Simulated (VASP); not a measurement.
# MnSe (Fm-3m) in VASP: single point with r2SCAN

Aim: the single point of MnSe with r2SCAN.

Program: VASP 6.6.1. These are calculated values, not measurements. Logs are shortened: lines on timing, memory, paths and dates and some standing lists are left out, and cuts for length are marked.

## (1) The cell of the first run

It takes space group Fm-3m (No. 225, cubic). Conventional cell: a = 5.382 Å, b = 5.382 Å, c = 5.382 Å, α = 90.00°, β = 90.00°, γ = 90.00°. Mn (site symmetry m-3m) has 6 Se at 2.69 Å within 3.5 Å. Within 3.5 Å of Se (site symmetry m-3m) lie 6 Mn at 2.69 Å.

## (2) Single point, r2SCAN, collinear spin, ferromagnetic start

POSCAR reads:

```
MnSe
1.0
    0.0000000000      2.6908946369      2.6908946369
    2.6908946369      0.0000000000      2.6908946369
    2.6908946369      2.6908946369      0.0000000000
Mn Se
1 1
Direct
    0.0000000000      0.0000000000      0.0000000000
    0.5000000000      0.5000000000      0.5000000000
```

INCAR.step1 reads:

```
ALGO = Normal
EDIFF = 1E-4
ENCUT = 520
GGA = PE
ISMEAR = 0
ISPIN = 2
LASPH = True
LCHARG = False
LMAXMIX = 4
LREAL = False
LWAVE = True
MAGMOM = 4 0
NBANDS = 20
NELM = 150
PREC = Accurate
SIGMA = 0.1
```

INCAR.step2 reads:

```
ALGO = Normal
EDIFF = 1E-6
ENCUT = 520
ISIF = 2
ISMEAR = 0
ISPIN = 2
ISTART = 1
LASPH = True
LCHARG = True
LELF = True
LMAXMIX = 4
LMIXTAU = True
LORBIT = 11
LREAL = False
LVHAR = True
LWAVE = False
MAGMOM = 4 0
METAGGA = R2SCAN
NBANDS = 20
NELM = 150
PREC = Accurate
SIGMA = 0.1
```

KPOINTS reads:

```
k-points
0
Gamma
  14 14 14
```

Potentials or basis: VASP PAW PBE potentials, release 64 (Mn_pv, Se).

Launch:

```sh
$ cat potpaw_PBE.64/Mn_pv/POTCAR potpaw_PBE.64/Se/POTCAR > POTCAR
$ cp INCAR.step1 INCAR
$ mpirun -np 1 vasp_std > vasp.out
$ cp INCAR.step2 INCAR
$ mpirun -np 1 vasp_std > vasp.out
```

OUTCAR:

```text
EDIFF = 1E-6
   ENCUT = 520
   ISIF = 2
   ISMEAR = 0
   ISPIN = 2
   ISTART = 1
   LASPH = True
   LORBIT = 11
   LREAL = False
   METAGGA = R2SCAN
   NELM = 150
   PREC = Accurate

 ion  position               nearest neighbor table
   1  0.000  0.000  0.000-   2 2.69   2 2.69   2 2.69   2 2.69   2 2.69   2 2.69
   2  0.500  0.500  0.500-   1 2.69   1 2.69   1 2.69   1 2.69   1 2.69   1 2.69

  LATTYP: Found a face centered cubic cell.
 ALAT       =     5.3817892738

  Lattice vectors:

 A1 = (   0.0000000000,   2.6908946369,   2.6908946369)
 A2 = (   2.6908946369,   0.0000000000,   2.6908946369)
 A3 = (   2.6908946369,   2.6908946369,   0.0000000000)

Analysis of symmetry for initial positions (statically):
=====================================================================
 Subroutine PRICEL returns:
 Original cell was already a primitive cell.

 Routine SETGRP: Setting up the symmetry group for a
 face centered cubic supercell.

 Subroutine GETGRP returns: Found 48 space group operations
 (whereof 48 operations were pure point group operations)
 out of a pool of 48 trial point group operations.

The static configuration has the point symmetry O_h .

Analysis of symmetry for dynamics (positions and initial velocities):
=====================================================================
 Subroutine PRICEL returns:
 Original cell was already a primitive cell.

 Routine SETGRP: Setting up the symmetry group for a
 face centered cubic supercell.

 Subroutine GETGRP returns: Found 48 space group operations
 (whereof 48 operations were pure point group operations)
 out of a pool of 48 trial point group operations.

The dynamic configuration has the point symmetry O_h .

Analysis of structural, dynamic, and magnetic symmetry:
=====================================================================
 Subroutine PRICEL returns:
 Original cell was already a primitive cell.

 Routine SETGRP: Setting up the symmetry group for a
 face centered cubic supercell.

 Subroutine GETGRP returns: Found 48 space group operations
 (whereof 48 operations were pure point group operations)
 out of a pool of 48 trial point group operations.

The overall configuration has the point symmetry O_h .

 Subroutine INISYM returns: Found 48 space group operations
 (whereof 48 operations are pure point group operations),
 and found     1 'primitive' translations

----------------------------------------------------------------------------------------

                                     Primitive cell

  volume of cell :      38.9691

  direct lattice vectors                    reciprocal lattice vectors
     0.000000000  2.690894637  2.690894637    -0.185811809  0.185811809  0.185811809
     2.690894637  0.000000000  2.690894637     0.185811809 -0.185811809  0.185811809
     2.690894637  2.690894637  0.000000000     0.185811809  0.185811809 -0.185811809

  length of vectors
     3.805499690  3.805499690  3.805499690     0.321835494  0.321835494  0.321835494

  position of ions in fractional coordinates (direct lattice)
     0.000000000  0.000000000  0.000000000
     0.500000000  0.500000000  0.500000000

  ion indices of the primitive-cell ions
   primitive index   ion index
                 1           1
                 2           2

----------------------------------------------------------------------------------------

 KPOINTS: k-points

Automatic generation of k-mesh.
 Grid dimensions read from file:
 generate k-points for:   14   14   14

 Generating k-lattice:

  Cartesian coordinates                     Fractional coordinates (reciprocal lattice)
    -0.013272272  0.013272272  0.013272272     0.071428571  0.000000000  0.000000000
     0.013272272 -0.013272272  0.013272272     0.000000000  0.071428571  0.000000000
     0.013272272  0.013272272 -0.013272272     0.000000000  0.000000000  0.071428571

  Length of vectors
     0.022988250  0.022988250  0.022988250

  Shift w.r.t. Gamma in fractional coordinates (k-lattice)
     0.000000000  0.000000000  0.000000000

 Subroutine IBZKPT returns following result:
 ===========================================

 Found    104 irreducible k-points:

 Following reciprocal coordinates:
            Coordinates               Weight
  0.000000  0.000000  0.000000      1.000000
  0.071429  0.000000  0.000000      8.000000
  0.142857  0.000000  0.000000      8.000000
  0.214286  0.000000  0.000000      8.000000
  0.285714  0.000000  0.000000      8.000000
  0.357143  0.000000  0.000000      8.000000
[... 16 lines left out ...]
  0.214286  0.142857  0.000000     24.000000
  0.285714  0.142857  0.000000     24.000000
 [... further k-points ...]
   k-points           NKPTS =    104   k-points in BZ     NKDIM =    104   number of bands    NBANDS=     20
   number of dos      NEDOS =    301   number of ions     NIONS =      2
   total plane-waves  NPLWV =  21952
   dimension x,y,z NGX =    28 NGY =   28 NGZ =   28
   dimension x,y,z NGXF=    56 NGYF=   56 NGZF=   56
   ions per type =               1   1
   NGX,Y,Z   is equivalent  to a cutoff of  12.23, 12.23, 12.23 a.u.
   NGXF,Y,Z  is equivalent  to a cutoff of  24.46, 24.46, 24.46 a.u.
 SYSTEM =  unknown system
   PREC   = accura    normal or accurate (medium, high low for compatibility)
   ISTART =      1    job   : 0-new  1-cont  2-samecut
   ICHARG =      0    charge: 1-file 2-atom 10-const
   ISPIN  =      2    spin polarized calculation?
   LNONCOLLINEAR =      F non collinear calculations
   LSORBIT =      F    spin-orbit coupling
   LASPH  =      T    aspherical Exc in radial PAW
   ENCUT  =  520.0 eV  38.22 Ry    6.18 a.u.   7.08  7.08  7.08*2*pi/ulx,y,z
   NELM   =    150;   NELMIN=  2; NELMDL=  0     # of ELM steps
   EDIFF  = 0.1E-05   stopping-criterion for ELM
   LREAL  =      F    real-space projection
   EDIFFG = 0.1E-04   stopping-criterion for IOM
   NSW    =      0    number of steps for IOM
   IBRION =     -1    ionic relax: 0-MD 1-quasi-New 2-CG
   NFREE  =      0    steps in history (QN), initial steepest desc. (CG)
   ISIF   =      2    stress and relaxation
   ISYM   =      2    0-nonsym 1-usesym 2-fastsym
   POTIM  = 0.5000    time-step for ionic-motion
   TEBEG  =    0.0;   TEEND  =   0.0 temperature during run
   PSTRESS=    0.0 pullay stress
   NELECT =      19.0000    total number of electrons
   NUPDOWN=      -1.0000    fix difference up-down
   EMIN   =  10.00;   EMAX   =-10.00  energy-range for DOS
   EFERMI =   0.00;   METHOD = LEGACY
   ISMEAR =     0;   SIGMA  =   0.10  broadening in eV -4-tet -1-fermi 0-gaus
   EFERMI_NEDOS =   21; number of points for ismear=-14 and -15
   IALGO  =     38    algorithm
   IMIX   =      4    mixing-type and parameters
     AMIX     =   0.40;   BMIX     =  1.00
     AMIX_MAG =   1.60;   BMIX_MAG =  1.00
  volume/ion in A,a.u.               =      19.48       131.49
  Fermi-wavevector in a.u.,A,eV,Ry     =   1.288505  2.434921 22.588996  1.660244
  Thomas-Fermi vector in A             =   2.420454
   LORBIT       =     11    0 simple, 1 ext, 2 COOP (PROOUT), +10 PAW based schemes
   METAGGA = R2SCAN    functional components
   LHFCALC =     F    Hartree Fock is set to
   AEXX    =    0.0000 exact exchange contribution
   IVDW    =     0    specifies the selected vdW correction
   LEPSILON=     F    determine dielectric tensor
   LRPA    =     F    only Hartree local field effects (RPA)
 spin polarized calculation
 Gauss-broadening in eV      SIGMA  =   0.10
  energy-cutoff  :      520.00
  volume of cell :       38.97
 maximum number of plane-waves:      1067
   NGX = 15   NGY = 15   NGZ = 15

 number of electron      19.0000014 magnetization       4.9588317

 Free energy of the ion-electron system (eV)
  ---------------------------------------------------
  ext. energy  EPLUGINS =         0.00000000
  ---------------------------------------------------
  free energy    TOTEN  =       -30.82712274 eV

  energy without entropy =      -30.82525090  energy(sigma->0) =      -30.82618682

 E-fermi :   6.0594     XC(G=0): -11.0568

 val. band max:        6.0499959793   @ k =  -0.2857   0.1429   0.0000
 cond. band min:       6.0667208710   @ k =  -0.4286   0.0714   0.0000
 fundamental gap:      0.0167248918
 Fermi energy:         6.0594458602

 spin component 1

 k-point     1 :       0.0000    0.0000    0.0000
  band No.  band energies     occupation
      1     -47.4587      1.00000
      2     -47.4587      1.00000
      3     -47.4586      1.00000
      4      -9.3264      1.00000
      5       1.7750      1.00000
      6       1.7750      1.00000
[... 12 lines left out ...]
     19      17.1828      0.00000
     20      17.1828      0.00000

 k-point     2 :       0.0714    0.0000    0.0000
  band No.  band energies     occupation
      1     -47.4589      1.00000
      2     -47.4587      1.00000
      3     -47.4586      1.00000
      4      -9.2758      1.00000
      5       1.7217      1.00000
      6       1.7360      1.00000
[... 498 lines left out ...]
 k-point    24 :       0.2857    0.1429    0.0000
  band No.  band energies     occupation
      1     -47.4610      1.00000
      2     -47.4593      1.00000
      3     -47.4592      1.00000
      4      -8.6758      1.00000
      5       0.3063      1.00000
      6       1.2399      1.00000
[... 12 lines left out ...]
     19      18.3495      0.00000
     20      21.7249      0.00000

 [... further k-points ...]

 spin component 2

 k-point     1 :       0.0000    0.0000    0.0000
  band No.  band energies     occupation
      1     -41.2538      1.00000
      2     -41.2538      1.00000
      3     -41.2536      1.00000
      4      -9.0438      1.00000
      5       4.6036      1.00000
      6       4.6036      1.00000
[... 12 lines left out ...]
     19      19.3351      0.00000
     20      19.3351      0.00000

 k-point     2 :       0.0714    0.0000    0.0000
  band No.  band energies     occupation
      1     -41.2541      1.00000
      2     -41.2538      1.00000
      3     -41.2537      1.00000
      4      -8.9943      1.00000
      5       4.1398      1.00000
      6       4.4377      1.00000
[... 498 lines left out ...]
 k-point    24 :       0.2857    0.1429    0.0000
  band No.  band energies     occupation
      1     -41.2576      1.00000
      2     -41.2548      1.00000
      3     -41.2546      1.00000
      4      -8.4057      1.00000
      5       1.5196      1.00000
      6       3.2414      1.00000
[... 12 lines left out ...]
     19      19.8378      0.00000
     20      22.6370      0.00000

 [... further k-points ...]
[... 5 lines left out ...]
  --------------------------------------------------------------------------------------
  -------------------------------------------------------------------------------------
  Total        0.9062954      0.9062954      0.9062954      0.0000000     -0.0000000      0.0000000
  in kB       37.2614947     37.2614947     37.2614947      0.0000000     -0.0000000      0.0000000
  external PRESSURE =      37.2614947 kB  Pullay stress =       0.0000000 kB

 VOLUME and BASIS-vectors are now :
 -----------------------------------------------------------------------------
  energy-cutoff  :      520.00
  volume of cell :       38.97
      direct lattice vectors                 reciprocal lattice vectors
     0.000000000  2.690894637  2.690894637    -0.185811809  0.185811809  0.185811809
     2.690894637  0.000000000  2.690894637     0.185811809 -0.185811809  0.185811809
     2.690894637  2.690894637  0.000000000     0.185811809  0.185811809 -0.185811809

 POSITION                                       TOTAL-FORCE (eV/Angst)
 -----------------------------------------------------------------------------------
      0.00000      0.00000      0.00000        -0.000000      0.000000     -0.000000
      2.69089      2.69089      2.69089         0.000000     -0.000000      0.000000
 -----------------------------------------------------------------------------------
    total drift:                               -0.000000      0.000000      0.000000

  FREE ENERGIE OF THE ION-ELECTRON SYSTEM (eV)
  ---------------------------------------------------
  free  energy   TOTEN  =       -30.8271227437 eV

  energy  without entropy=      -30.8252508970  energy(sigma->0) =      -30.82618682

 total charge

# of ion       s       p       d       tot
------------------------------------------
    1        0.229   6.164   4.903  11.296
    2        1.437   2.522   0.030   3.989
--------------------------------------------------
tot          1.666   8.686   4.932  15.284

 magnetization (x)

# of ion       s       p       d       tot
------------------------------------------
    1        0.057   0.043   4.379   4.479
    2        0.027   0.090   0.017   0.134
--------------------------------------------------
tot          0.084   0.133   4.396   4.613
```

It took 9.1 min on 1 thread of Intel Xeon Platinum 8259CL at 2.50GHz (Skylake/Cascade Lake), shared host; peak memory 0.28 GiB.

What came out:

- Free energy: -30.8271 eV
- Pressure: 3.7 GPa
- Net moment: 4.96 μB per cell
- Site moments: Mn +4.48; Se +0.13 μB
- Valence electrons inside the program's atomic spheres: Mn 11.30; Se 3.99

Levels at points of the mesh, in eV from the Fermi level:
Spin up:
| k point | band 9 | band 10 | band 11 | band 12 | band 13 | band 14 | band 15 | band 16 |
| --- | --- | --- | --- | --- | --- | --- | --- | --- |
| (0.00, 0.00, 0.00) | -4.21 | -1.73 | -1.73 | -1.73 | 1.60 | 8.54 | 8.54 | 8.54 |
| (0.50, 0.00, 0.00) | -3.90 | -3.49 | 0.05 | 0.05 | 2.81 | 5.20 | 5.20 | 8.45 |
| (0.50, 0.50, 0.00) | -3.79 | -3.58 | -3.58 | -3.31 | 0.35 | 5.09 | 11.27 | 12.03 |
Spin down:
```tsv
k point	band 5	band 6	band 7	band 8	band 9	band 10
(0.00, 0.00, 0.00)	-1.46	-1.46	-1.46	0.87	0.87	0.89
(0.50, 0.00, 0.00)	-6.59	-3.22	-3.22	1.87	1.87	2.04
(0.50, 0.50, 0.00)	-5.81	-3.25	-3.25	-0.28	1.31	1.94
```

Caveat: the cell stands under pressure; the PAW data sets were made with another functional, which shifts forces and pressure a little; a cell with one magnetic atom can't hold antiferromagnetic order, which such compounds often take; semilocal functionals often make such compounds metallic where correlation or magnetic order opens a gap, which also shifts bond lengths. With open d or f shells a metallic result of r2SCAN can be an artefact of self-interaction; +U or a hybrid may open a gap.
